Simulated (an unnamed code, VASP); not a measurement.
# CuF2 (CuF2 monolayer): VASP beside the unnamed code, part 2 of 3

Wanted: the spread between two codes on one cell, functional and k mesh. The cell is taken from a series of runs on this material, whose earlier steps may have relaxed, scaled, displaced or heated it; both programs get it as it stands.

VASP 6.6.1 and the unnamed code.

So far: The structure; the unnamed code: single point, LDA, DFT+U, pair 1.

### Step 3. VASP: single point, LDA, DFT+U, pair 1

Level of this step: LDA, DFT+U (Cu d 4.5 eV), spin-polarised from a ferromagnetic start; plane waves and PAW (Cu, F) (VASP).

The same cell, functional (in two slightly different forms), mesh and smearing now go to VASP, with its own data sets.

Lines of VASP's logs that name or quote its potential files are left out.

Input file INCAR:

```
SYSTEM = CuF2
PREC = Accurate
ENCUT = 520
EDIFF = 1E-06
NELM = 200
ISMEAR = -1
SIGMA = 0.05
LREAL = .FALSE.
ALGO = Normal
GGA = PW92
NBANDS = 36
ISPIN = 2
MAGMOM = 0.7 0.7 0.09 0.09 0.09 0.09
LDAU = .TRUE.
LDAUTYPE = 2
LDAUL = 2 -1
LDAUU = 4.5 0
LDAUJ = 0 0
LDAUPRINT = 1
LASPH = .TRUE.
LMAXMIX = 4
LORBIT = 11
LWAVE = .FALSE.
LCHARG = .FALSE.
ISIF = 2
GGA_COMPAT = .FALSE.
KPAR = 2
```

Input file POSCAR:

```
CuF2
1.0
    3.7327980000      0.0000000000      0.0000000000
    0.0000000000      7.4655960000      0.0000000000
    0.0000000000      0.0000000000     15.0000000000
Cu F
2 4
Direct
    0.0000000000      0.0000000000      0.5000000000
    0.0000000000      0.5000000000      0.5000000000
    0.5000000000      0.0000000000      0.5000000000
    0.5000000000      0.5000000000      0.5000000000
    0.0000000000      0.2500000000      0.5000000000
    0.0000000000      0.7500000000      0.5000000000
```

Input file KPOINTS:

```
Automatic mesh
0
Gamma
9 5 1
0 0 0
```

Potentials, in the order of the species: Cu and F (LDA family, release 64).

Command:

```console
$ mpirun -np 2 vasp_std
```

Numbers of over 12 decimals in the logs are rounded to 6 here.

Output:

```text
[banner, memory and clock lines left out]
running    2 mpi-ranks, on    1 nodes
 distrk:  each k-point on    1 cores,    2 groups
 distr:  one band on    1 cores,    1 groups

 POSCAR found type information on POSCAR CuF
 POSCAR found :  2 types and       6 ions
|                                                                             |
|               ----> ADVICE to this user running VASP <----                  |
|                                                                             |
|     You enforced a specific xc type in the INCAR file but a different       |
|     [... a line on the potential file left out ...]
|     I HOPE YOU KNOW WHAT YOU ARE DOING!                                     |
|                                                                             |

 LDA part: xc-table for (Slater(with rela. corr.)+PW92), standard interpolation
 POSCAR, INCAR and KPOINTS ok, starting setup
 FFT: planning ... GRIDC
 FFT: planning ... GRID_SOFT
 FFT: planning ... GRID
 WAVECAR not read
 entering main loop
       N       E                     dE             d eps       ncg     rms          rms(c)
DAV:   1     0.547841751899E+03    0.54784E+03   -0.18703E+04  2160   0.112E+03
DAV:   2     0.787157793857E+02   -0.46913E+03   -0.41505E+03  2672   0.297E+02
DAV:   3    -0.234145052161E+02   -0.10213E+03   -0.99858E+02  2872   0.165E+02
DAV:   4    -0.280759720151E+02   -0.46615E+01   -0.46468E+01  2792   0.470E+01
DAV:   5    -0.281679692589E+02   -0.91997E-01   -0.91968E-01  2644   0.592E+00    0.143E+01
DAV:   6    -0.240685082921E+02    0.40995E+01   -0.29426E+01  3172   0.958E+01    0.566E+00
DAV:   7    -0.239988965638E+02    0.69612E-01   -0.40765E+00  3220   0.384E+01    0.327E+00
DAV:   8    -0.240254972604E+02   -0.26601E-01   -0.46960E-01  3196   0.841E+00    0.202E+00
DAV:   9    -0.238947887851E+02    0.13071E+00   -0.23327E-01  3276   0.216E+01    0.167E+00
DAV:  10    -0.239492317285E+02   -0.54443E-01   -0.88452E-02  2960   0.367E+00    0.804E-01
DAV:  11    -0.239652907802E+02   -0.16059E-01   -0.28844E-02  2932   0.511E+00    0.220E-01
DAV:  12    -0.239680126546E+02   -0.27219E-02   -0.54520E-03  2932   0.750E-01    0.133E-01
DAV:  13    -0.239708669316E+02   -0.28543E-02   -0.20711E-03  3024   0.809E-01    0.744E-02
DAV:  14    -0.239716171273E+02   -0.75020E-03   -0.44138E-04  2888   0.233E-01    0.615E-02
[...]
DAV:  19    -0.239734496495E+02   -0.26089E-03   -0.11506E-05  2476   0.231E-02    0.765E-03
DAV:  20    -0.239736387536E+02   -0.18910E-03   -0.87308E-06  2104   0.182E-02    0.298E-03
DAV:  21    -0.239736984286E+02   -0.59675E-04   -0.22154E-06  2132   0.100E-02    0.235E-03
DAV:  22    -0.239737575497E+02   -0.59121E-04   -0.18274E-06  1864   0.849E-03    0.142E-03
DAV:  23    -0.239737772794E+02   -0.19730E-04   -0.54529E-07  1624   0.435E-03    0.610E-04
DAV:  24    -0.239737810742E+02   -0.37948E-05   -0.12126E-07  1600   0.288E-03    0.317E-04
DAV:  25    -0.239737831803E+02   -0.21062E-05   -0.70370E-08  1460   0.193E-03    0.308E-04
DAV:  26    -0.239737836854E+02   -0.50504E-06   -0.26473E-08  1600   0.199E-03
   1 F= -.23973784E+02 E0= -.23973402E+02  d E =-.763106E-03  mag=     1.9965
```

OUTCAR, selected parts (step 3):

```text
ion  position               nearest neighbor table
   1  0.000  0.000  0.500-   3 1.87   5 1.87   6 1.87   3 1.87
   2  0.000  0.500  0.500-   4 1.87   5 1.87   6 1.87   4 1.87
   3  0.500  0.000  0.500-   1 1.87   1 1.87
   4  0.500  0.500  0.500-   2 1.87   2 1.87
   5  0.000  0.250  0.500-   1 1.87   2 1.87
   6  0.000  0.750  0.500-   1 1.87   2 1.87

  LATTYP: Found a simple orthorhombic cell.
 ALAT       =     3.7327980000
 B/A-ratio  =     2.0000000000
 C/A-ratio  =     4.0184333575

 Subroutine GETGRP returns: Found  8 space group operations
 (whereof  8 operations were pure point group operations)

The static configuration has the point symmetry D_2h.

 Found     15 irreducible k-points:

   k-points           NKPTS =     15   k-points in BZ     NKDIM =     15   number of bands    NBANDS=     36

   dimension x,y,z NGX =    28 NGY =   56 NGZ =  112
   dimension x,y,z NGXF=    56 NGYF=  112 NGZF=  224

   ENCUT  =  520.0 eV  38.22 Ry    6.18 a.u.   6.94 13.88 27.89*2*pi/ulx,y,z

   NELECT =      50.0000    total number of electrons

 k-points in reciprocal lattice and weights: Automatic mesh
   0.00000000  0.00000000  0.00000000       0.022
   0.11111111  0.00000000  0.00000000       0.044
   0.22222222  0.00000000  0.00000000       0.044
   0.33333333  0.00000000  0.00000000       0.044
   0.44444444  0.00000000  0.00000000       0.044
   0.00000000  0.20000000  0.00000000       0.044
   0.11111111  0.20000000  0.00000000       0.089
   0.22222222  0.20000000  0.00000000       0.089
   0.33333333  0.20000000  0.00000000       0.089
[...]
0.33333333  0.40000000  0.00000000       0.089
   0.44444444  0.40000000  0.00000000       0.089

atom =   1  type =  1  l = 2

 onsite density matrix

spin component  1

  0.9874  0.0000  0.0000  0.0000 -0.0000
  0.0000  0.9794 -0.0000  0.0000  0.0000
  0.0000 -0.0000  0.9660 -0.0000 -0.0000
  0.0000  0.0000 -0.0000  0.9794 -0.0000
 -0.0000  0.0000 -0.0000 -0.0000  1.0372

spin component  2

  0.9867 -0.0000 -0.0000 -0.0000 -0.0000
 -0.0000  0.9783  0.0000 -0.0000 -0.0000
 -0.0000  0.0000  0.9613  0.0000  0.0000
 -0.0000 -0.0000  0.0000  0.9783  0.0000
 -0.0000 -0.0000  0.0000  0.0000  0.2531

 occupancies and eigenvectors

  o =  0.2531  v =  0.0000  0.0000  0.0000  0.0000  0.0000  0.0000  0.0000  0.0000  0.0000 -1.0000      0.0000  0.0000  0.0000  0.0000  0.0000  0.0000  0.0000  0.0000  0.0000  0.0000
  o =  0.9613  v =  0.0000  0.0000  0.0000  0.0000  0.0000  0.0000  0.0000 -1.0000  0.0000 -0.0000      0.0000  0.0000  0.0000  0.0000  0.0000  0.0000  0.0000  0.0000  0.0000  0.0000
  o =  0.9660  v =  0.0000 -0.0000  1.0000 -0.0000  0.0000  0.0000  0.0000  0.0000  0.0000  0.0000      0.0000  0.0000  0.0000  0.0000  0.0000  0.0000  0.0000  0.0000  0.0000  0.0000
  o =  0.9783  v =  0.0000  0.0000  0.0000  0.0000  0.0000  0.0000  0.0000  0.0000  1.0000 -0.0000      0.0000  0.0000  0.0000  0.0000  0.0000  0.0000  0.0000  0.0000  0.0000  0.0000
  o =  0.9783  v =  0.0000  0.0000  0.0000  0.0000  0.0000  0.0000 -1.0000 -0.0000  0.0000 -0.0000      0.0000  0.0000  0.0000  0.0000  0.0000  0.0000  0.0000  0.0000  0.0000  0.0000
  o =  0.9794  v =  0.0000  1.0000  0.0000  0.0000  0.0000  0.0000  0.0000  0.0000  0.0000  0.0000      0.0000  0.0000  0.0000  0.0000  0.0000  0.0000  0.0000  0.0000  0.0000  0.0000
  o =  0.9794  v =  0.0000  0.0000 -0.0000 -1.0000 -0.0000  0.0000  0.0000  0.0000  0.0000  0.0000      0.0000  0.0000  0.0000  0.0000  0.0000  0.0000  0.0000  0.0000  0.0000  0.0000
  o =  0.9867  v =  0.0000  0.0000  0.0000  0.0000  0.0000  1.0000  0.0000  0.0000  0.0000  0.0000      0.0000  0.0000  0.0000  0.0000  0.0000  0.0000  0.0000  0.0000  0.0000  0.0000
  o =  0.9874  v =  1.0000  0.0000  0.0000  0.0000  0.0000  0.0000  0.0000  0.0000  0.0000  0.0000      0.0000  0.0000  0.0000  0.0000  0.0000  0.0000  0.0000  0.0000  0.0000  0.0000
  o =  1.0372  v =  0.0000  0.0000  0.0000  0.0000 -1.0000  0.0000  0.0000  0.0000  0.0000  0.0000      0.0000  0.0000  0.0000  0.0000  0.0000  0.0000  0.0000  0.0000  0.0000  0.0000

atom =   2  type =  1  l = 2

 onsite density matrix

spin component  1

  0.9874  0.0000 -0.0000  0.0000 -0.0000
  0.0000  0.9794 -0.0000  0.0000 -0.0000
 -0.0000 -0.0000  0.9660  0.0000 -0.0000
  0.0000  0.0000  0.0000  0.9794 -0.0000
 -0.0000 -0.0000 -0.0000 -0.0000  1.0372

spin component  2

  0.9867 -0.0000 -0.0000 -0.0000  0.0000
 -0.0000  0.9783 -0.0000 -0.0000  0.0000
 -0.0000 -0.0000  0.9613 -0.0000  0.0000
 -0.0000 -0.0000 -0.0000  0.9783  0.0000
  0.0000  0.0000  0.0000  0.0000  0.2531

 occupancies and eigenvectors

  o =  0.2531  v =  0.0000  0.0000  0.0000  0.0000  0.0000  0.0000 -0.0000 -0.0000  0.0000  1.0000      0.0000  0.0000  0.0000  0.0000  0.0000  0.0000  0.0000  0.0000  0.0000  0.0000
  o =  0.9613  v =  0.0000  0.0000  0.0000  0.0000  0.0000  0.0000 -0.0000 -1.0000 -0.0000 -0.0000      0.0000  0.0000  0.0000  0.0000  0.0000  0.0000  0.0000  0.0000  0.0000  0.0000
  o =  0.9660  v =  0.0000  0.0000  1.0000  0.0000  0.0000  0.0000  0.0000  0.0000  0.0000  0.0000      0.0000  0.0000  0.0000  0.0000  0.0000  0.0000  0.0000  0.0000  0.0000  0.0000
  o =  0.9783  v =  0.0000  0.0000  0.0000  0.0000  0.0000  0.0000 -0.0000 -0.0000  1.0000 -0.0000      0.0000  0.0000  0.0000  0.0000  0.0000  0.0000  0.0000  0.0000  0.0000  0.0000
  o =  0.9783  v =  0.0000  0.0000  0.0000  0.0000  0.0000  0.0000  1.0000 -0.0000  0.0000  0.0000      0.0000  0.0000  0.0000  0.0000  0.0000  0.0000  0.0000  0.0000  0.0000  0.0000
  o =  0.9794  v =  0.0000 -1.0000  0.0000 -0.0000 -0.0000  0.0000  0.0000  0.0000  0.0000  0.0000      0.0000  0.0000  0.0000  0.0000  0.0000  0.0000  0.0000  0.0000  0.0000  0.0000
  o =  0.9794  v =  0.0000  0.0000  0.0000 -1.0000 -0.0000  0.0000  0.0000  0.0000  0.0000  0.0000      0.0000  0.0000  0.0000  0.0000  0.0000  0.0000  0.0000  0.0000  0.0000  0.0000
  o =  0.9867  v =  0.0000  0.0000  0.0000  0.0000  0.0000  1.0000  0.0000  0.0000  0.0000  0.0000      0.0000  0.0000  0.0000  0.0000  0.0000  0.0000  0.0000  0.0000  0.0000  0.0000
  o =  0.9874  v =  1.0000  0.0000  0.0000  0.0000  0.0000  0.0000  0.0000  0.0000  0.0000  0.0000      0.0000  0.0000  0.0000  0.0000  0.0000  0.0000  0.0000  0.0000  0.0000  0.0000
  o =  1.0372  v =  0.0000  0.0000  0.0000  0.0000 -1.0000  0.0000  0.0000  0.0000  0.0000  0.0000      0.0000  0.0000  0.0000  0.0000  0.0000  0.0000  0.0000  0.0000  0.0000  0.0000

 average (electrostatic) potential at core
       1 -76.9647       2 -76.9647       3 -83.1345       4 -83.1345       5 -83.1345
       6 -83.1345

 E-fermi :  -5.5336

 spin component 1
 k-point     1 :       0.0000    0.0000    0.0000
  band No.  band energies     occupation
    ...
     22      -7.8176      1.00000
     23      -7.6105      1.00000
     24      -7.6105      1.00000
     25      -7.2824      1.00000
     26      -7.2358      1.00000
     27      -1.4914      0.00000
     28       0.5878      0.00000
     29       1.1836      0.00000
     30       1.3070      0.00000
     31       1.9131      0.00000
    ...

 k-point     2 :       0.1111    0.0000    0.0000
  band No.  band energies     occupation
    ...
     22      -7.6541      1.00000
     23      -7.5635      1.00000
     24      -7.4979      1.00000
     25      -7.2796      1.00000
     26      -7.2215      1.00000
     27      -1.2718      0.00000
     28       0.6847      0.00000
     29       1.3128      0.00000
     30       1.4446      0.00000
     31       1.9456      0.00000
    ...

 k-point     3 :       0.2222    0.0000    0.0000
  band No.  band energies     occupation
    ...
     22      -7.6310      1.00000
     23      -7.4488      1.00000
     24      -7.2726      1.00000
     25      -7.1529      1.00000
     26      -6.7559      1.00000
     27      -0.6704      0.00000
     28       0.9659      0.00000
     29       1.7020      0.00000
     30       1.8545      0.00000
     31       2.0256      0.00000
    ...

 k-point     4 :       0.3333    0.0000    0.0000
  band No.  band energies     occupation
    ...
     22      -7.4359      1.00000
     23      -7.3245      1.00000
     24      -7.2645      1.00000
     25      -7.0048      1.00000
     26      -6.0751      0.99998
     27       0.1709      0.00000
     28       1.3938      0.00000
     29       2.1099      0.00000
     30       2.3334      0.00000
     31       2.5172      0.00000
    ...

 k-point     5 :       0.4444    0.0000    0.0000
  band No.  band energies     occupation
    ...
     22      -7.2857      1.00000
     23      -7.2592      1.00000
     24      -7.2463      1.00000
     25      -6.8736      1.00000
     26      -5.6984      0.96428
     27       1.0065      0.00000
     28       1.8287      0.00000
     29       2.1591      0.00000
     30       2.9558      0.00000
     31       3.0591      0.00000
    ...

 k-point     6 :       0.0000    0.2000    0.0000
  band No.  band energies     occupation
    ...
     22      -7.7914      1.00000
     23      -7.6463      1.00000
     24      -7.5721      1.00000
     25      -7.3416      1.00000
     26      -7.2693      1.00000
     27      -1.3127      0.00000
     28       0.6664      0.00000
     29       0.7028      0.00000
     30       1.4185      0.00000
     31       1.6740      0.00000
    ...

  Total       -4.4180808     -4.4179401     -0.1723330      0.0000000      0.0000000      0.0000000
  in kB      -16.9337834    -16.9332443     -0.6605242      0.0000000      0.0000000      0.0000000
  external PRESSURE =     -11.5091839 kB  Pullay stress =       0.0000000 kB

  energy-cutoff  :      520.00
  volume of cell :      418.01
      direct lattice vectors                 reciprocal lattice vectors
     3.732798000  0.000000000  0.000000000     0.267895557  0.000000000  0.000000000
     0.000000000  7.465596000  0.000000000     0.000000000  0.133947779  0.000000000
     0.000000000  0.000000000 15.000000000     0.000000000  0.000000000  0.066666667

 POSITION                                       TOTAL-FORCE (eV/Angst)
 -----------------------------------------------------------------------------------
      0.00000      0.00000      7.50000        -0.000000      0.000000     -0.000000
      0.00000      3.73280      7.50000        -0.000000     -0.000000     -0.000000
      1.86640      0.00000      7.50000        -0.000000      0.000000      0.000000
      1.86640      3.73280      7.50000        -0.000000      0.000000      0.000000
      0.00000      1.86640      7.50000         0.000000     -0.000000     -0.000000
      0.00000      5.59920      7.50000         0.000000     -0.000000     -0.000000
 -----------------------------------------------------------------------------------
    total drift:                               -0.000000      0.000000      0.000000

  FREE ENERGIE OF THE ION-ELECTRON SYSTEM (eV)
  ---------------------------------------------------
  free  energy   TOTEN  =       -23.9737836854 eV

  energy  without entropy=      -23.9730205797  energy(sigma->0) =      -23.97340213

 total charge
# of ion       s       p       d       tot
------------------------------------------
    1        0.325   0.366   9.087   9.778
    2        0.325   0.366   9.087   9.778
    3        1.720   4.349   0.000   6.069
    4        1.720   4.349   0.000   6.069
    5        1.720   4.349   0.000   6.069
    6        1.720   4.349   0.000   6.069
--------------------------------------------------
tot          7.529  18.129  18.173  43.831

 magnetization (x)
# of ion       s       p       d       tot
------------------------------------------
    1        0.011   0.010   0.792   0.813
    2        0.011   0.010   0.792   0.813
    3        0.006   0.084   0.000   0.091
    4        0.006   0.084   0.000   0.091
    5        0.006   0.084   0.000   0.091
    6        0.006   0.084   0.000   0.091
--------------------------------------------------
tot          0.047   0.359   1.583   1.989

[... 6 further parts left out ...]
```

The magnetic state follows from one typed start and may not be the lowest.

### Step 4. Comparison

Known differences besides the potentials themselves: VASP starts from the moments at which the unnamed code ended; U acts on the PAW sphere in VASP and on atomic orbitals in the unnamed code, so only states and trends compare; the data sets hold 66 valence electrons in the unnamed code (on its default PAW (the set named soft_2) files) and 50 in VASP; the cutoff is 420 eV in the unnamed code and 520 eV in VASP; VASP's log shows a relativistic correction to its local exchange, the unnamed code's none; site moments are counted in spheres of each program's own size. Total energies have different zeros and are not compared.

Compared:

```tsv
quantity	unnamed code	VASP	difference
total moment (μB)	1.82	2.00	-0.17
moment on Cu1 (μB)	0.70	0.81	-0.11
moment on Cu2 (μB)	0.70	0.81	-0.11
moment on F3 (μB)	0.09	0.09	0.00
moment on F4 (μB)	0.09	0.09	0.00
moment on F5 (μB)	0.09	0.09	0.00
moment on F6 (μB)	0.09	0.09	0.00
```

Where the cell holds vacuum, a pressure given here is an average over it and none of the material.

### Step 5. The unnamed code: single point, LDA, DFT+U, pair 2

With cell and atoms fixed, the geometry can't cause a difference; cores, projectors, grids and the points listed under the comparison can.

The cell is taken from a series of runs on this material, whose earlier steps may have relaxed, scaled, displaced or heated it; both programs get it as it stands.

Input file input.yaml:

```yaml
crystal:
  lattice:
    - [3.732798, 3.732798, 0.0]
    - [0.0, 7.465596, 0.0]
    - [0.0, 0.0, 15.0]
  atoms:
    - { symbol: Cu, position: [0.0, 0.0, 0.5], spin: 1.0 }
    - { symbol: Cu, position: [0.0, 0.5, 0.5], spin: 1.0 }
    - { symbol: F, position: [0.5, 0.75, 0.5] }
    - { symbol: F, position: [0.5, 0.25, 0.5] }
    - { symbol: F, position: [0.0, 0.25, 0.5] }
    - { symbol: F, position: [0.0, 0.75, 0.5] }
magnetization:
  spin_polarized: true
kpoints:
  mp_grid: { grid: [9, 9, 1] }
hamiltonian:
  xc: lda
  hubbard:
    sites:
      - { species: Cu, l: d, u_eff: 4.5 }
      - { site: 0, l: d, u_eff: 4.5, starting_ns: [{ spin: up, occupation_matrix: cu1_major }, { spin: down, occupation_matrix: cu1_minor }] }
      - { site: 1, l: d, u_eff: 4.5, starting_ns: [{ spin: up, occupation_matrix: cu1_major }, { spin: down, occupation_matrix: cu1_minor }] }
    projectors: ortho-atomic
    occupation_matrices:
      cu1_major:
        matrix:
          - [0.983, 0.0, 0.0, 0.0, 0.0]
          - [0.0, 0.996, 0.0, 0.0, 0.0]
          - [0.0, 0.0, 0.996, 0.0, 0.0]
          - [0.0, 0.0, 0.0, 0.977, 0.0]
          - [0.0, 0.0, 0.0, 0.0, 0.995]
      cu1_minor:
        matrix:
          - [0.981, 0.0, 0.0, 0.0, 0.0]
          - [0.0, 0.997, 0.0, 0.0, 0.0]
          - [0.0, 0.0, 0.997, 0.0, 0.0]
          - [0.0, 0.0, 0.0, 0.309, 0.0]
          - [0.0, 0.0, 0.0, 0.0, 0.996]
scf:
  occupations: { method: fermi_dirac, width: 0.05 }
output:
  eigenvalues: true
```

Command:

```console
$ dft run input.yaml --threads 4 --pin off --max-ram 8192MiB --backend cpu --events-out ev --progress --plain --runs-dir out
```

Output:

```text
[...]
Crystal: 6 atoms, lattice volume = 418.013 Å³
Basis set: ecut = 420 eV, 8171 PW (Γ)
Bands: 41, of which v1, the nominal top of the filled ones, is band 33 counted from 1 (32 counted from 0)
Symmetry: 32 space group operations
[...]
k-points: 15 of 81
[...]
Starting moments: Σ|m| = 2 μB on 2 of 6 sites
[...]
k-point 1 ↑: bands = [... 29 lower, -6.9142, -6.5942, -6.5644, -6.2939, -4.7961, -0.7074, 1.3217, 2.0962, ... 4 higher]
  k-point 2 ↑: bands = [... 29 lower, -6.8501, -6.7238, -6.6094, -6.4104, -5.0815, -0.3897, 1.4606, 2.3023, ... 4 higher]
  k-point 14 ↓: bands = [... 29 lower, -6.3167, -6.3051, -6.2914, -4.1472, -4.0541, 1.9017, 2.1306, 2.4937, ... 4 higher]
Occupation matrices written to <dir>
[key lines of the parts left out:]
SCF converged after 17 iterations
Magnetization: 1.8242 μB (33.9121 up, 32.0879 down)
Free energy (F): -16280.910669 eV
Fermi energy:    -4.914323 eV
```

Run time: 14 s. Hardware: 4 threads of Arm Neoverse V2, shared host; peak memory 0.99 GiB.

(Part 2 of 3 ends here.)

[Lines on the potential files, build, host, timing and source positions are cut from VASP's logs without a mark.]

[Logs are printed without paths, hosts, clocks, repeated set-up lines and the standing remarks that a program may print on its own settings, such as how far it seeks lower states.]

[Hosts, paths, dates, database ids (printed as entryN), source tags and the programs' standing remarks are cut or masked in the printed files.]

[VASP runs that did not converge can be left out without a line of their own.]
